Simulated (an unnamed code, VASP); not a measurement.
# SiC (Moissanite): VASP beside the unnamed code, part 2 of 2

Aim: how closely do two programs agree when they are given the same cell, functional and k mesh? The cell is taken from a series of runs on this material, whose earlier steps may have relaxed, scaled, displaced or heated it; both programs get it as it stands.

VASP 6.6.1 and the unnamed code.

So far: Set-up; VASP: relaxation of cell and atoms, PBE with D4.

## (3) the unnamed code: relaxation of cell and atoms, PBE with D4

Level of this step: the unnamed code beside VASP: Kohn-Sham DFT, plane waves, PBE with D4 (unnamed code).

The unnamed code runs on its PAW soft_1 files.

The same cell, functional, mesh and smearing now go to the unnamed code, which takes its cutoff from its data sets.

Contents of input.yaml:

```yaml
crystal:
  lattice:
    - [3.081, 0.0, 0.0]
    - [-1.5405, 2.6682242691, 0.0]
    - [0.0, 0.0, 15.1248]
  atoms:
    - { symbol: Si, position: [0.0, 0.0, 0.0] }
    - { symbol: Si, position: [0.0, 0.0, 0.5] }
    - { symbol: Si, position: [0.3333333333, 0.6666666667, 0.1664] }
    - { symbol: Si, position: [0.6666666667, 0.3333333333, 0.6664] }
    - { symbol: Si, position: [0.6666666667, 0.3333333333, 0.3329] }
    - { symbol: Si, position: [0.3333333333, 0.6666666667, 0.8329] }
    - { symbol: C, position: [0.3333333333, 0.6666666667, 0.0412] }
    - { symbol: C, position: [0.6666666667, 0.3333333333, 0.5412] }
    - { symbol: C, position: [0.6666666667, 0.3333333333, 0.208] }
    - { symbol: C, position: [0.3333333333, 0.6666666667, 0.708] }
    - { symbol: C, position: [0.0, 0.0, 0.3746] }
    - { symbol: C, position: [0.0, 0.0, 0.8746] }
kpoints:
  mp_grid: { grid: [12, 12, 3] }
scf:
  occupations: { method: fermi_dirac, width: 0.05 }
hamiltonian:
  xc: pbe
  pseudopotentials: { kind: paw, paw: { folder: soft_1 } }
  dispersion: d4
relax:
  f_tol: 0.01
  max_steps: 60
  cell: { stress_tol: 0.02 }
output:
  forces: true
  stress: true
```

Run with:

```bash
$ dft run input.yaml --threads 4 --pin off --max-ram 8192MiB --backend cpu --events-out ev --progress --plain --runs-dir out
```

Numbers of over 12 decimals in the logs are rounded to 6 here.

Log:

```text
Engine: dft, aarch64-unknown-linux-gnu
Pseudopotentials: kind: paw
Pseudopotential: Si, paw, valence charge 4, recommended cutoff 420 eV (normal), soft_1/Si.paw
Pseudopotential: C, paw, valence charge 4, recommended cutoff 420 eV (normal), soft_1/C.paw
Functional definition: PBE
  parameter kappa = 0.804
  parameter beta = 0.066725
  exchange = pbe_x(kappa = kappa, mu = beta*pi^2/3)
  correlation = pbe_c(beta = beta)
Crystal: 12 atoms, lattice volume = 124.338 Å³
Basis set: ecut = 420 eV, 2415 PW (Γ), exchange–correlation on 48×48×216 points (8 copies of the dense FFT grid, shifted against one another)
Bands: 36, of which v1, the nominal top of the filled ones, is band 24 counted from 1 (23 counted from 0)
Symmetry: 12 space group operations
Space group: P63mc (ITA 186), of the structure as read, at distance tolerance 5.0e-5 Å
k-points: 38 of 432 (time reversal used)
Non-local potential: Si, projectors of the file, l = 0: 2, l = 1: 2, l = 2: 1
Non-local potential: C, projectors of the file, l = 0: 2, l = 1: 2, l = 2: 1
PAW form: soft (Blöchl's): semilocal exchange-correlation on the pseudo side does not see the compensation charge
PAW one-centre angular grid: Si, 110 points (default); XC on 64 Gauss nodes
PAW one-centre angular grid: C, 110 points (default); XC on 64 Gauss nodes
Initial density: superposition of atomic densities (chi_scale 0.1, normalization cell, long waves kept (reshape's long-wave potential 0.00 eV rms))
Initial wavefunctions: pseudopotential atomic-orbital guess
Functional: x = pbe(κ = 0.804, μ = 0.219515), c = pbe(β = 0.066725)
SCF iter   1: F=—  HF=-5335.875696 eV  |F-HF|=—  |Δ(HF+E_count)|=         —  Δρ=1.38e-1  dr2=2.90e1  ethr=3.10e-3  ⟨swp⟩=7.2  Hψ=7464  notcnv=0  defer=6
preconditioner: auto → none  [insulator: Δε(μ)=3.784 eV  Ē_g=12.770 eV  σ=0.050 eV  W_gap=1.00  n_scr=10 (ndim 8)  ℏωp=23.1 eV  f_vac=0.000  D(μ)=0.00/eV (n_scr^D=0)  ε∞_Penn≈4.3]
SCF iter   2: F=—  HF=-5327.072023 eV  |F-HF|=—  |Δ(HF+E_count)|=    8.80e0  Δρ=3.48e-2  dr2=1.07e0  ethr=3.10e-3  ⟨swp⟩=4.3  Hψ=3511  notcnv=0  defer=262
SCF iter   3: F=—  HF=-5326.913426 eV  |F-HF|=—  |Δ(HF+E_count)|=   1.59e-1  Δρ=1.24e-2  dr2=9.93e-2  ethr=2.24e-3  ⟨swp⟩=2.7  Hψ=2094  notcnv=0  defer=264
SCF iter   4: F=—  HF=-5326.915082 eV  |F-HF|=—  |Δ(HF+E_count)|=   1.66e-3  Δρ=9.20e-4  dr2=3.22e-3  ethr=2.07e-4  ⟨swp⟩=2.9  Hψ=1919  notcnv=0  defer=264
SCF iter   5: F=—  HF=-5326.914462 eV  |F-HF|=—  |Δ(HF+E_count)|=   6.20e-4  Δρ=3.66e-4  dr2=1.38e-4  ethr=6.70e-6  ⟨swp⟩=2.0  Hψ=1773  notcnv=0  defer=264
SCF iter   6: F=—  HF=-5326.914506 eV  |F-HF|=—  |Δ(HF+E_count)|=   4.45e-5  Δρ=8.21e-5  dr2=6.34e-6  ethr=2.88e-7  ⟨swp⟩=2.0  Hψ=1889  notcnv=0  defer=264
SCF iter   7: F=—  HF=-5326.914415 eV  |F-HF|=—  |Δ(HF+E_count)|=   9.14e-5  Δρ=1.89e-5  dr2=2.48e-7  ethr=1.32e-8  ⟨swp⟩=2.0  Hψ=2085  notcnv=0  defer=264
SCF iter   8: F=-5326.914415 eV  HF=-5326.914415 eV  |F-HF|=6.00e-9  |Δ(HF+E_count)|=   1.50e-7  Δρ=3.86e-6  dr2=1.15e-8  ethr=2.08e-10  ⟨swp⟩=5.0  Hψ=4575  notcnv=0
SCF 1 converged in 8 iterations: F = -5326.914415 eV  dr2 = 1.15e-8
  greatest PAW one-centre occupation: 0.647 electrons in one spin orbital (limit 2), on the C atom at site 7 (counted from 0), in its partial waves of l = 0
relax step   1: F+E_penalty+E_count = -5326.91441519 eV  Δ(F+E_penalty+E_count) = +0.000e0 eV  max|allowed force component| = 1.747e-1 eV/Å  Δτ_max = 0.0000 Å  P = -1.329 GPa  Ω = 124.338 Å³  (8 SCF iters, dr2 threshold 1.00e-7 eV, accepted)
[...]
relax step   3: F+E_penalty+E_count = -5326.92007208 eV  Δ(F+E_penalty+E_count) = -1.030e-3 eV  max|allowed force component| = 4.319e-2 eV/Å  Δτ_max = 0.0027 Å  P = -0.015 GPa  Ω = 123.593 Å³  energy of the carried Pulay correction = +6.660e-4 eV  (6 SCF iters, dr2 threshold 1.20e-6 eV, accepted)
[...]
relax step   4: F+E_penalty+E_count = -5326.92019414 eV  Δ(F+E_penalty+E_count) = -1.221e-4 eV  max|allowed force component| = 7.828e-4 eV/Å  Δτ_max = 0.0012 Å  P = +0.002 GPa  Ω = 123.583 Å³  energy of the carried Pulay correction = +6.744e-4 eV  (6 SCF iters, dr2 threshold 1.17e-7 eV, accepted)
[...]
relax step   5: F+E_penalty+E_count = -5326.91957749 eV  Δ(F+E_penalty+E_count) = +6.167e-4 eV  max|allowed force component| = 7.699e-4 eV/Å  Δτ_max = 0.0000 Å  P = -0.007 GPa  Ω = 123.583 Å³  stress off target by 7.62e-3 GPa  SCF on the basis re-selected at this cell (its energy is not comparable with the rows above)  (9 SCF iters)
basis re-selected at this cell: Δ(F+E_penalty+E_count) = +6.167e-4 eV, ΔP = -0.009 GPa vs the last step (what re-selecting the basis moved, of the pressure what is left beyond the Pulay correction that the steps carried, after the strain that the cell walked since its last selection, with what the two solves' SCF thresholds leave and, on support functions, any second-order correction that the steps lacked; it is no m [...]
SCF converged after 9 iterations
Free energy (F): -5326.919577 eV
Harris-Foulkes:  -5326.919577 eV  (|F-HF|=9.09e-13)
Internal energy: -5326.919577 eV  (E = F + TS)
E sigma→0 (E₀):  -5326.919577 eV
Fermi energy:    10.597419 eV
--- Per-component energies (eV) ---
  E_band       = 174.259819
  E_kinetic    = 801.606129
  E_local      = -572.313730  (includes V_loc(G=0)·N_el)
  E_nonlocal   = 271.200400
  E_hartree    = 191.507875
  E_xc         = -634.538099
  E_vxc        = -652.859792  (∫ρ·V_xc dr)
  E_paw        = -3669.928911  (= ΣΔE_a)
  E_vpaw       = -56.389257  (= ΣTr[D̂ρ^β])
  E_aug_tail   = 0.000318  (compensation charges beyond the density's cutoff)
  E_ewald      = -1710.488616
  E_disp       = -3.964945  (pairwise vdW)
  E_smearing   = -0.000000  (= −TS)
  E_closure    = -0.000000  (closes the sum)
  Σ components = -5326.919577   (vs F -5326.919577, Δ=0.00e0)
--- Forces (eV/Å), atoms counted from 1 ---
  atom   1  Si     0.00000000     0.00000000    -0.00058406
  atom   2  Si    -0.00000000    -0.00000000    -0.00058406
  atom   3  Si     0.00000000     0.00000000     0.00009148
  atom   4  Si    -0.00000000    -0.00000000     0.00009148
  atom   5  Si     0.00000000     0.00000000    -0.00007677
  atom   6  Si    -0.00000000    -0.00000000    -0.00007677
  atom   7  C     -0.00000000    -0.00000000     0.00076942
  atom   8  C      0.00000000     0.00000000     0.00076942
  atom   9  C      0.00000000    -0.00000000    -0.00023119
  atom  10  C      0.00000000     0.00000000    -0.00023119
  atom  11  C     -0.00000000    -0.00000000     0.00002845
  atom  12  C      0.00000000     0.00000000     0.00002845
  max |Σ_I F_I| component: 5.34e-6 eV/Å
--- Stress (GPa, compression-positive) ---
       -0.007265      -0.000000      -0.000000
       -0.000000      -0.007265       0.000000
       -0.000000       0.000000      -0.007620
  P = ⅓ Tr σ = -0.0074 GPa (-0.074 kbar)
--- Relaxed structure (4 steps of the walk, 4 accepted, 1 SCFs on fresh bases) ---
  F+E_penalty+E_count = -5326.91957749 eV   max|allowed force component| = 7.699e-4 eV/Å   (the final SCF, on the basis selected at the relaxed cell)
  cell:  # Å, volume = 123.5833 Å³
    - [3.075248, 0.0, -2.6353460976336265e-18]
    - [-1.537624, 2.663243, 1.3176730488168136e-18]
    - [-1.2937060258743663e-17, 0, 15.089292]
  atoms:
    - { symbol: Si, position: [-2.8354560581577094e-19, 0, -0.000283774] }
    - { symbol: Si, position: [-2.8354560581576747e-19, 0, 0.499716] }
    - { symbol: Si, position: [0.333333, 0.666667, 0.166503] }
    - { symbol: Si, position: [0.666667, 0.333333, 0.666503] }
    - { symbol: Si, position: [0.666667, 0.333333, 0.332997] }
    - { symbol: Si, position: [0.333333, 0.666667, 0.832997] }
    - { symbol: C, position: [0.333333, 0.666667, 0.041510] }
    - { symbol: C, position: [0.666667, 0.333333, 0.541510] }
    - { symbol: C, position: [0.666667, 0.333333, 0.208000] }
    - { symbol: C, position: [0.333333, 0.666667, 0.708000] }
    - { symbol: C, position: [-2.260680214019748e-19, 0, 0.374374] }
    - { symbol: C, position: [-2.2606802140197674e-19, 0, 0.874374] }
```

The job ended after 20 s (4 threads of Arm Neoverse V1, shared host; peak memory 0.46 GiB).

Reading the cycles: dr2 is the Hartree energy of the density residual (eV), the measure of convergence; HF is the Harris–Foulkes estimate of the energy, which meets the free energy F at convergence.

## (4) Differences

Known differences besides the potentials themselves: the cutoff is 420 eV in the unnamed code and 600 eV in VASP; the unnamed code adds a Pulay correction to the stress that steers its cell, VASP none. Total energies have different zeros and are not compared.

Compared:

| quantity | unnamed code | VASP | difference |
| --- | --- | --- | --- |
| volume (Å³) | 123.58 | 123.46 | +0.10 % |
| edge a after relaxation, in the typed setting (Å) | 3.075 | 3.074 | +0.03 % |
| edge c after relaxation, in the typed setting (Å) | 15.089 | 15.084 | +0.04 % |

## (5) Results

```
difference in volume (relaxation of cell and atoms, PBE with D4) : 0.099 %
```

What this shows: The difference in volume is 0.099 % (relaxation of cell and atoms, PBE with D4), within the 1.2 % picked in this series as the mark of a large difference, as far as the stopping tolerances let one tell. How closely two codes agree says nothing of how well the functional describes the real material.

[Lines on the potential files, build, host, timing and source positions are cut from VASP's logs without a mark.]

[Logs are printed without paths, hosts, clocks, repeated set-up lines and the standing remarks that a program may print on its own settings, such as how far it seeks lower states.]

[Hosts, paths, dates, database ids (printed as entryN), source tags and the programs' standing remarks are cut or masked in the printed files.]

[VASP runs that did not converge can be left out without a line of their own.]
